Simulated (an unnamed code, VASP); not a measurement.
# Cross-check of SnS2 between VASP and the unnamed code

One calculation is typed for both programs; each brings its own data sets. How far apart do they land? The cell is taken from a series of runs on this material, whose earlier steps may have relaxed, scaled, displaced or heated it; both programs get it as it stands.

Program: the unnamed code. Level of theory: plane waves, with VASP 6.6.1 beside it; PBEsol. Results are calculated unless marked as measured.

## Step 1: Starting point

It takes space group I-42d (No. 122, tetragonal). Conventional cell: a = 5.778 Å, b = 5.778 Å, c = 9.964 Å, α = 90.00°, β = 90.00°, γ = 90.00°. Nearest to Sn lie 4 S at 2.41 Å. Nearest to S lie 2 Sn at 2.41 Å. Farther neighbours and most contacts between anions are not listed.

Coordinates:

```xyz
6
Lattice="-2.8889 2.8889 4.9822 2.8889 -2.8889 4.9822 2.8889 2.8889 -4.9822" Properties=species:S:1:pos:R:3 pbc="T T T"
Sn    0.0000    2.8889    2.4911
Sn    0.0000    0.0000    0.0000
S     1.4122    1.4444    6.2277
S     1.4444   -1.4122    3.7366
S     1.4767    1.4444    1.2455
S     1.4444    4.3010   -1.2455
```

## Step 2: VASP: zone-centre phonons, PBEsol

Second derivatives magnify differences that forces hide, and they need a tight electronic threshold.

Lines of VASP's logs that name or quote its potential files are left out.

Input file INCAR:

```
SYSTEM = SnS2
PREC = Accurate
ENCUT = 500
EDIFF = 1E-08
NELM = 120
ISMEAR = 0
SIGMA = 0.01
LREAL = .FALSE.
ALGO = Normal
GGA = PS
NBANDS = 32
LORBIT = 11
LWAVE = .FALSE.
LCHARG = .FALSE.
ISIF = 2
IBRION = 8
LASPH = .TRUE.
GGA_COMPAT = .FALSE.
EFERMI = MIDGAP
KPAR = 2
```

Input file POSCAR:

```
SnS2
1.0
   -2.8888737172      2.8888737172      4.9821620088
    2.8888737172     -2.8888737172      4.9821620088
    2.8888737172      2.8888737172     -4.9821620088
Sn S
2 4
Direct
    0.7500000000      0.2500000000      0.5000000000
    0.0000000000      0.0000000000      0.0000000000
    0.8750000000      0.8694145523      0.4944145523
    0.1305854477      0.6250000000      0.0055854477
    0.3750000000      0.3805854477      0.5055854477
    0.6194145523      0.1250000000      0.9944145523
```

Input file KPOINTS:

```
Automatic mesh
0
Gamma
6 6 6
0 0 0
```

The projector-augmented-wave data sets are Sn_d and S (PBE family, release 64).

Started as:

```console
$ mpirun -np 2 vasp_std
```

Numbers of over 12 decimals in the logs are rounded to 6 here.

Output:

```text
[banner, memory and clock lines left out]
running    2 mpi-ranks, on    1 nodes
 distrk:  each k-point on    1 cores,    2 groups
 distr:  one band on    1 cores,    1 groups

 POSCAR found type information on POSCAR SnS
 POSCAR found :  2 types and       6 ions
|                                                                             |
|               ----> ADVICE to this user running VASP <----                  |
|                                                                             |
|     You enforced a specific xc type in the INCAR file but a different       |
|     [... a line on the potential file left out ...]
|     I HOPE YOU KNOW WHAT YOU ARE DOING!                                     |
|                                                                             |

 LDA part: xc-table for (Slater+PW92), standard interpolation
 POSCAR, INCAR and KPOINTS ok, starting setup
 FFT: planning ... GRIDC
 FFT: planning ... GRID_SOFT
 FFT: planning ... GRID
 WAVECAR not read
 entering main loop
       N       E                     dE             d eps       ncg     rms          rms(c)
DAV:   1     0.501994958596E+03    0.50199E+03   -0.23326E+04  1984   0.180E+03
DAV:   2     0.474976116666E+02   -0.45450E+03   -0.44222E+03  2024   0.484E+02
DAV:   3    -0.251787571598E+02   -0.72676E+02   -0.70991E+02  2360   0.172E+02
DAV:   4    -0.289484601576E+02   -0.37697E+01   -0.37471E+01  2328   0.438E+01
DAV:   5    -0.290841041164E+02   -0.13564E+00   -0.13560E+00  2848   0.824E+00    0.124E+01
DAV:   6    -0.279355003396E+02    0.11486E+01   -0.21860E+00  2720   0.142E+01    0.907E+00
DAV:   7    -0.278513601129E+02    0.84140E-01   -0.63144E-01  2688   0.419E+00    0.286E+00
DAV:   8    -0.278417849531E+02    0.95752E-02   -0.74417E-02  2712   0.237E+00    0.914E-01
DAV:   9    -0.278418042722E+02   -0.19319E-04   -0.83888E-03  2800   0.689E-01    0.170E-01
DAV:  10    -0.278419022454E+02   -0.97973E-04   -0.82175E-04  2592   0.176E-01    0.149E-01
DAV:  11    -0.278420506709E+02   -0.14843E-03   -0.21772E-04  2512   0.759E-02    0.350E-02
DAV:  12    -0.278420507215E+02   -0.50593E-07   -0.31757E-05  2792   0.423E-02    0.169E-02
DAV:  13    -0.278420561715E+02   -0.54500E-05   -0.11671E-05  2232   0.276E-02    0.363E-03
DAV:  14    -0.278420562617E+02   -0.90151E-07   -0.12112E-06  2600   0.568E-03    0.263E-03
DAV:  15    -0.278420562923E+02   -0.30573E-07   -0.14868E-07  2008   0.209E-03    0.529E-04
DAV:  16    -0.278420562876E+02    0.46202E-08   -0.14918E-08  1672   0.104E-03
   1 F= -.27842056E+02 E0= -.27842056E+02  d E =0.000000E+00
 Linear response reoptimize wavefunctions to high precision
DAV:   1    -0.278420562730E+02    0.14601E-07   -0.54645E-09  1568   0.542E-04
DAV:   2    -0.278420562731E+02   -0.10732E-09   -0.10073E-09  1352   0.243E-04
DAV:   3    -0.278420562731E+02    0.10914E-10   -0.31235E-10  1320   0.144E-04
 Linear response DOF=           5
 Linear response progress:
  Degree of freedom:   1/  5
       N       E                     dE             d eps       ncg     rms          rms(c)
RMM:   1    -0.217082867864E+00   -0.21708E+00    0.95749E-01  8747   0.124E+01
RMM:   2    -0.222994472381E+00   -0.59116E-02   -0.21124E-02 12911   0.915E-01    0.185E-01
RMM:   3    -0.222865404349E+00    0.12907E-03   -0.15503E-03 13896   0.242E-01    0.116E-01
RMM:   4    -0.222431501767E+00    0.43390E-03   -0.21475E-04 14336   0.924E-02    0.191E-02
RMM:   5    -0.222413356617E+00    0.18145E-04   -0.23326E-05 14039   0.269E-02    0.841E-03
RMM:   6    -0.222420463317E+00   -0.71067E-05   -0.81240E-06 15133   0.112E-02    0.261E-03
RMM:   7    -0.222433179330E+00   -0.12716E-04   -0.18592E-06 14592   0.398E-03    0.142E-03
RMM:   8    -0.222438482639E+00   -0.53033E-05   -0.90321E-07 14206   0.172E-03    0.354E-04
RMM:   9    -0.222437861171E+00    0.62147E-06   -0.15224E-07 14816   0.796E-04    0.782E-05
RMM:  10    -0.222437718764E+00    0.14241E-06   -0.19070E-07 15610   0.361E-04    0.785E-05
RMM:  11    -0.222437819814E+00   -0.10105E-06   -0.17759E-07 14932   0.171E-04    0.429E-05
RMM:  12    -0.222437794149E+00    0.25665E-07   -0.25648E-08 15588   0.952E-05    0.813E-06
RMM:  13    -0.222437808547E+00   -0.14398E-07    0.39965E-10 15973   0.557E-05    0.868E-06
RMM:  14    -0.222437796158E+00    0.12389E-07    0.11862E-08 15583   0.358E-05    0.416E-06
RMM:  15    -0.222437794100E+00    0.20577E-08    0.35389E-09 14724   0.265E-05    0.102E-06
 first order change of Fermi-energy   0.14693E-05
 force on displaced ion       1 direction 1 : -13.664   0.000  -0.000
 Linear response progress:
  Degree of freedom:   2/  5
       N       E                     dE             d eps       ncg     rms          rms(c)
RMM:   1    -0.216279577189E+00   -0.21628E+00    0.11573E+00  5321   0.134E+01
RMM:   2    -0.222196798787E+00   -0.59172E-02   -0.20375E-02  7856   0.899E-01    0.171E-01
RMM:   3    -0.221987406489E+00    0.20939E-03   -0.16284E-03  8527   0.241E-01    0.104E-01
RMM:   4    -0.221506167164E+00    0.48124E-03   -0.22464E-04  8544   0.916E-02    0.234E-02
RMM:   5    -0.221447792697E+00    0.58374E-04   -0.27710E-05  8776   0.281E-02    0.865E-03
RMM:   6    -0.221452518913E+00   -0.47262E-05   -0.77154E-06  8872   0.108E-02    0.252E-03
RMM:   7    -0.221470864426E+00   -0.18346E-04   -0.36729E-06  8776   0.381E-03    0.129E-03
RMM:   8    -0.221476451289E+00   -0.55869E-05   -0.17304E-06  8563   0.158E-03    0.346E-04
RMM:   9    -0.221476834008E+00   -0.38272E-06   -0.26593E-07  9199   0.623E-04    0.117E-04
RMM:  10    -0.221476490461E+00    0.34355E-06   -0.18925E-08  8846   0.354E-04    0.612E-05
RMM:  11    -0.221476674475E+00   -0.18401E-06   -0.19486E-07  9065   0.144E-04    0.283E-05
RMM:  12    -0.221476701372E+00   -0.26897E-07   -0.48139E-09  9215   0.720E-05    0.940E-06
RMM:  13    -0.221476688543E+00    0.12829E-07    0.96092E-09  9401   0.424E-05    0.310E-06
RMM:  14    -0.221476696798E+00   -0.82548E-08   -0.35778E-08  9401   0.287E-05    0.164E-06
 first order change of Fermi-energy   0.56351E-05
 force on displaced ion       1 direction 3 :  -0.000  -0.000 -10.955
 Linear response progress:
  Degree of freedom:   3/  5
       N       E                     dE             d eps       ncg     rms          rms(c)
RMM:   1    -0.114364008064E+00   -0.11436E+00    0.19024E-02  9414   0.173E+00
RMM:   2    -0.111512844596E+00    0.28512E-02   -0.45255E-03  7359   0.359E-01    0.178E-01
RMM:   3    -0.111740895858E+00   -0.22805E-03   -0.39670E-04  8437   0.116E-01    0.829E-02
RMM:   4    -0.111920772478E+00   -0.17988E-03   -0.71458E-05  8285   0.488E-02    0.226E-02
RMM:   5    -0.111931580216E+00   -0.10808E-04   -0.65045E-06  8550   0.144E-02    0.743E-03
RMM:   6    -0.111909174254E+00    0.22406E-04    0.10860E-07  8537   0.541E-03    0.278E-03
RMM:   7    -0.111914564984E+00   -0.53907E-05   -0.10407E-08  8693   0.157E-03    0.877E-04
RMM:   8    -0.111914930667E+00   -0.36568E-06   -0.12841E-07  8765   0.642E-04    0.154E-04
RMM:   9    -0.111915065820E+00   -0.13515E-06    0.87200E-07  8504   0.213E-04    0.652E-05
RMM:  10    -0.111914977763E+00    0.88057E-07    0.88328E-07  9110   0.977E-05    0.135E-05
RMM:  11    -0.111915002476E+00   -0.24712E-07   -0.31637E-08  9191   0.456E-05    0.983E-06
RMM:  12    -0.111915003931E+00   -0.14556E-08   -0.34449E-08  9029   0.284E-05    0.251E-06
 first order change of Fermi-energy   0.79767E-01
 force on displaced ion       3 direction 1 :  -9.678  -0.000   0.000
 Linear response progress:
  Degree of freedom:   4/  5
       N       E                     dE             d eps       ncg     rms          rms(c)
RMM:   1    -0.114707707850E+00   -0.11471E+00    0.28413E-02 18575   0.164E+00
RMM:   2    -0.113350536113E+00    0.13572E-02   -0.36156E-03 11862   0.400E-01    0.143E-01
RMM:   3    -0.113511686157E+00   -0.16115E-03   -0.48974E-04 12680   0.171E-01    0.662E-02
RMM:   4    -0.113725621261E+00   -0.21394E-03   -0.73310E-05 13775   0.761E-02    0.197E-02
RMM:   5    -0.113721908736E+00    0.37125E-05   -0.14646E-05 13983   0.236E-02    0.790E-03
RMM:   6    -0.113739017711E+00   -0.17109E-04   -0.36860E-06 14265   0.709E-03    0.462E-03
RMM:   7    -0.113747110512E+00   -0.80928E-05   -0.49492E-07 13560   0.276E-03    0.707E-04
RMM:   8    -0.113746593067E+00    0.51744E-06   -0.11601E-06 14343   0.991E-04    0.210E-04
RMM:   9    -0.113746433192E+00    0.15988E-06   -0.87324E-07 14801   0.349E-04    0.506E-05
RMM:  10    -0.113746538569E+00   -0.10538E-06   -0.53316E-07 15086   0.127E-04    0.320E-05
RMM:  11    -0.113746398207E+00    0.14036E-06   -0.12948E-07 13712   0.690E-05    0.947E-06
RMM:  12    -0.113746413844E+00   -0.15636E-07   -0.47764E-08 15800   0.364E-05    0.370E-06
RMM:  13    -0.113746415773E+00   -0.19297E-08   -0.14955E-08 14588   0.261E-05    0.104E-06
 first order change of Fermi-energy  -0.96610E-06
 force on displaced ion       3 direction 2 :  -0.000  -6.870   5.129
 Linear response progress:
  Degree of freedom:   5/  5
       N       E                     dE             d eps       ncg     rms          rms(c)
RMM:   1    -0.115582746233E+00   -0.11558E+00    0.20453E-02 17906   0.157E+00
RMM:   2    -0.114026100660E+00    0.15566E-02   -0.37358E-03 11990   0.372E-01    0.128E-01
RMM:   3    -0.114134983133E+00   -0.10888E-03   -0.60396E-04 12837   0.152E-01    0.618E-02
RMM:   4    -0.114300312053E+00   -0.16533E-03   -0.15115E-04 14094   0.687E-02    0.192E-02
RMM:   5    -0.114300607692E+00   -0.29564E-06   -0.13773E-05 14058   0.203E-02    0.787E-03
RMM:   6    -0.114318914666E+00   -0.18307E-04   -0.13723E-06 14298   0.599E-03    0.434E-03
RMM:   7    -0.114325538042E+00   -0.66234E-05   -0.91710E-07 13184   0.274E-03    0.714E-04
RMM:   8    -0.114324608124E+00    0.92992E-06   -0.10900E-08 14399   0.100E-03    0.217E-04
RMM:   9    -0.114324293222E+00    0.31490E-06    0.39941E-07 14261   0.359E-04    0.493E-05
RMM:  10    -0.114324481128E+00   -0.18791E-06   -0.29827E-07 15124   0.137E-04    0.365E-05
RMM:  11    -0.114324329519E+00    0.15161E-06   -0.10011E-07 14441   0.667E-05    0.936E-06
RMM:  12    -0.114324345055E+00   -0.15536E-07    0.30424E-08 15846   0.303E-05    0.558E-06
RMM:  13    -0.114324363816E+00   -0.18761E-07    0.78289E-09 13748   0.242E-05    0.112E-06
RMM:  14    -0.114324360486E+00    0.33301E-08   -0.16271E-08 15679   0.190E-05    0.516E-07
 first order change of Fermi-energy  -0.21496E-05
 force on displaced ion       3 direction 3 :   0.001   5.129  -5.462
 Linear response finished
```

(Part 1 of 2 ends here.)

[Lines on the potential files, build, host, timing and source positions are cut from VASP's logs without a mark.]

[Logs are printed without paths, hosts, clocks, repeated set-up lines and the standing remarks that a program may print on its own settings, such as how far it seeks lower states.]

[Hosts, paths, dates, database ids (printed as entryN), source tags and the programs' standing remarks are cut or masked in the printed files.]

[VASP runs that did not converge can be left out without a line of their own.]
